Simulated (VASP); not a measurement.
# KCd3 (Fm-3m) in VASP: notebook, part 2 of 2

VASP 6.6.1. The steps go on from the part before.

**3. Single point, PBEsol**

File INCAR:

```
SYSTEM = KCd3
PREC = Accurate
ENCUT = 520
EDIFF = 1E-6
ISMEAR = 0
SIGMA = 0.2
LREAL = .FALSE.
LASPH = .TRUE.
NELM = 80
ALGO = Normal
ISIF = 2
LWAVE = .FALSE.
LCHARG = .FALSE.
GGA = PS
NBANDS = 30
```

File KPOINTS:

```
regular mesh
0
G
  5 5 5
  0 0 0
```

File POSCAR:

```
KCd3
1.0
    5.5306260000      0.0000000000      0.0000000000
    2.7653130000      4.7896626148      0.0000000000
    2.7653130000      1.5965542049      4.5157372194
K Cd
1 3
Direct
    0.0000000000      0.0000000000      0.0000000000
    0.2500000000      0.2500000000      0.2500000000
    0.7500000000      0.7500000000      0.7500000000
    0.5000000000      0.5000000000      0.5000000000
```

Potentials or basis: VASP PAW PBE potentials, release 64 (K_sv, Cd).

Run with:

```
$ cat potpaw_PBE.64/K_sv/POTCAR potpaw_PBE.64/Cd/POTCAR > POTCAR
$ mpirun -np 1 vasp_std > vasp.out
```

OUTCAR:

```text
SYSTEM = KCd3
   PREC = Accurate
   ENCUT = 520
   EDIFF = 1E-6
   ISMEAR = 0
   LREAL = .FALSE.
   LASPH = .TRUE.
   NELM = 80
   ISIF = 2
   GGA = PS

 ion  position               nearest neighbor table
   1  0.000  0.000  0.000-   3 3.39   2 3.39   3 3.39   2 3.39   3 3.39   2 3.39   3 3.39   2 3.39

   2  0.250  0.250  0.250-   1 3.39   4 3.39   4 3.39   1 3.39   1 3.39   4 3.39   1 3.39   4 3.39

   3  0.750  0.750  0.750-   4 3.39   1 3.39   4 3.39   1 3.39   4 3.39   1 3.39   4 3.39   1 3.39

   4  0.500  0.500  0.500-   2 3.39   3 3.39   3 3.39   2 3.39   2 3.39   3 3.39   2 3.39   3 3.39

  LATTYP: Found a face centered cubic cell.
 ALAT       =     7.8214862976

  Lattice vectors:

 A1 = (   5.5306260000,   0.0000000000,   0.0000000000)
 A2 = (   2.7653130000,   4.7896626148,   0.0000000000)
 A3 = (   2.7653130000,   1.5965542049,   4.5157372194)

Analysis of symmetry for initial positions (statically):
=====================================================================
 Subroutine PRICEL returns:
 Original cell was already a primitive cell.

 Routine SETGRP: Setting up the symmetry group for a
[... 158 lines left out ...]

 E-fermi :   1.1561     XC(G=0):  -9.2801

 val. band max:        1.1339279328   @ k =   0.4000   0.2000  -0.0000
 cond. band min:       1.3754405291   @ k =  -0.4000   0.2000   0.0000
 fundamental gap:      0.2415125963
 Fermi energy:         1.1561275337

 k-point     1 :       0.0000    0.0000    0.0000
  band No.  band energies     occupation
      1     -29.5199      2.00000
      2     -13.1452      2.00000
      3     -13.1452      2.00000
      4     -13.1452      2.00000
      5      -7.6450      2.00000
      6      -7.6450      2.00000
[... 319 lines left out ...]
     29       6.4953      0.00000
     30       6.7936      0.00000

------------------------ aborting loop because EDIFF is reached ----------------------------------------

  FORCE on cell =-STRESS in cart. coord.  units (eV):
  Direction    XX          YY          ZZ          XY          YZ          ZX
  --------------------------------------------------------------------------------------
  -------------------------------------------------------------------------------------
  Total       -1.6731375     -1.6731375     -1.6731375      0.0000000      0.0000000      0.0000000
  in kB      -22.4096124    -22.4096124    -22.4096124      0.0000000      0.0000000      0.0000000
  external PRESSURE =     -22.4096124 kB  Pullay stress =       0.0000000 kB

 VOLUME and BASIS-vectors are now :
 -----------------------------------------------------------------------------
  energy-cutoff  :      520.00
  volume of cell :      119.62
      direct lattice vectors                 reciprocal lattice vectors
     5.530626000  0.000000000  0.000000000     0.180811358 -0.104391486 -0.073815928
     2.765313000  4.789662615  0.000000000     0.000000000  0.208782973 -0.073815928
     2.765313000  1.596554205  4.515737219     0.000000000  0.000000000  0.221447784

 POSITION                                       TOTAL-FORCE (eV/Angst)
 -----------------------------------------------------------------------------------
      0.00000      0.00000      0.00000         0.000000     -0.000000     -0.000000
      2.76531      1.59655      1.12893         0.000000     -0.000000      0.000000
      8.29594      4.78966      3.38680        -0.000000      0.000000     -0.000000
      5.53063      3.19311      2.25787         0.000000     -0.000000     -0.000000
 -----------------------------------------------------------------------------------
    total drift:                               -0.000000     -0.000000     -0.000000

  FREE ENERGIE OF THE ION-ELECTRON SYSTEM (eV)
  ---------------------------------------------------
  free  energy   TOTEN  =        -4.3136486201 eV

  energy  without entropy=       -4.2673593711  energy(sigma->0) =       -4.29050400
```

OSZICAR:

```text
N       E                     dE             d eps       ncg     rms          rms(c)
DAV:   1     0.335453011536E+03    0.33545E+03   -0.22311E+04   600   0.141E+03
DAV:   2     0.853570929728E+01   -0.32692E+03   -0.31565E+03   630   0.385E+02
DAV:   3    -0.408457542088E+01   -0.12620E+02   -0.12534E+02   706   0.772E+01
DAV:   4    -0.449809365934E+01   -0.41352E+00   -0.41245E+00   930   0.799E+00
DAV:   5    -0.450194007810E+01   -0.38464E-02   -0.38462E-02   678   0.807E-01    0.609E+00
DAV:   6    -0.432432658801E+01    0.17761E+00   -0.57775E-01   684   0.573E+00    0.362E+00
DAV:   7    -0.431454989674E+01    0.97767E-02   -0.44771E-02   660   0.125E+00    0.164E+00
DAV:   8    -0.431354481673E+01    0.10051E-02   -0.44706E-03   690   0.660E-01    0.815E-02
DAV:   9    -0.431361004975E+01   -0.65233E-04   -0.16792E-04   886   0.851E-02    0.458E-02
DAV:  10    -0.431364790454E+01   -0.37855E-04   -0.39155E-05   666   0.474E-02    0.106E-02
DAV:  11    -0.431364862010E+01   -0.71555E-06   -0.27489E-06   530   0.148E-02
   1 F= -.43136486E+01 E0= -.42905040E+01  d E =-.462892E-01
```

stdout:

```text
POSCAR found type information on POSCAR K Cd
 POSCAR found :  2 types and       4 ions
 scaLAPACK will be used
 -----------------------------------------------------------------------------
|                                                                             |
|                                                                             |
|     You enforced a specific xc type in the INCAR file but a different       |
|     I HOPE YOU KNOW WHAT YOU ARE DOING!                                     |
|                                                                             |
 -----------------------------------------------------------------------------

 LDA part: xc-table for (Slater+PW92), standard interpolation
 POSCAR, INCAR and KPOINTS ok, starting setup
 FFT: planning ... GRIDC
 FFT: planning ... GRID_SOFT
 FFT: planning ... GRID
 WAVECAR not read
 entering main loop
```

Wall time 20 s (1 thread of AMD EPYC 9R45 (Zen 5), shared host); peak memory 0.22 GiB.

What came out:

| Item | Value |
| --- | --- |
| Free energy | -4.3136 eV |
| Pressure | -2.2 GPa |
| Band gap on the k mesh | none (metal or under the smearing width) |

Levels at points of the mesh, in eV from the Fermi level:
```csv
k point,band 18,band 19,band 20,band 21,band 22,band 23,band 24,band 25,band 26,band 27
"(0.00, 0.00, 0.00)",-8.30,-8.30,-6.32,-0.22,1.06,1.06,1.06,1.61,2.37,2.37
```

Caveat: the PAW data sets were made with another functional, which shifts forces and pressure a little.
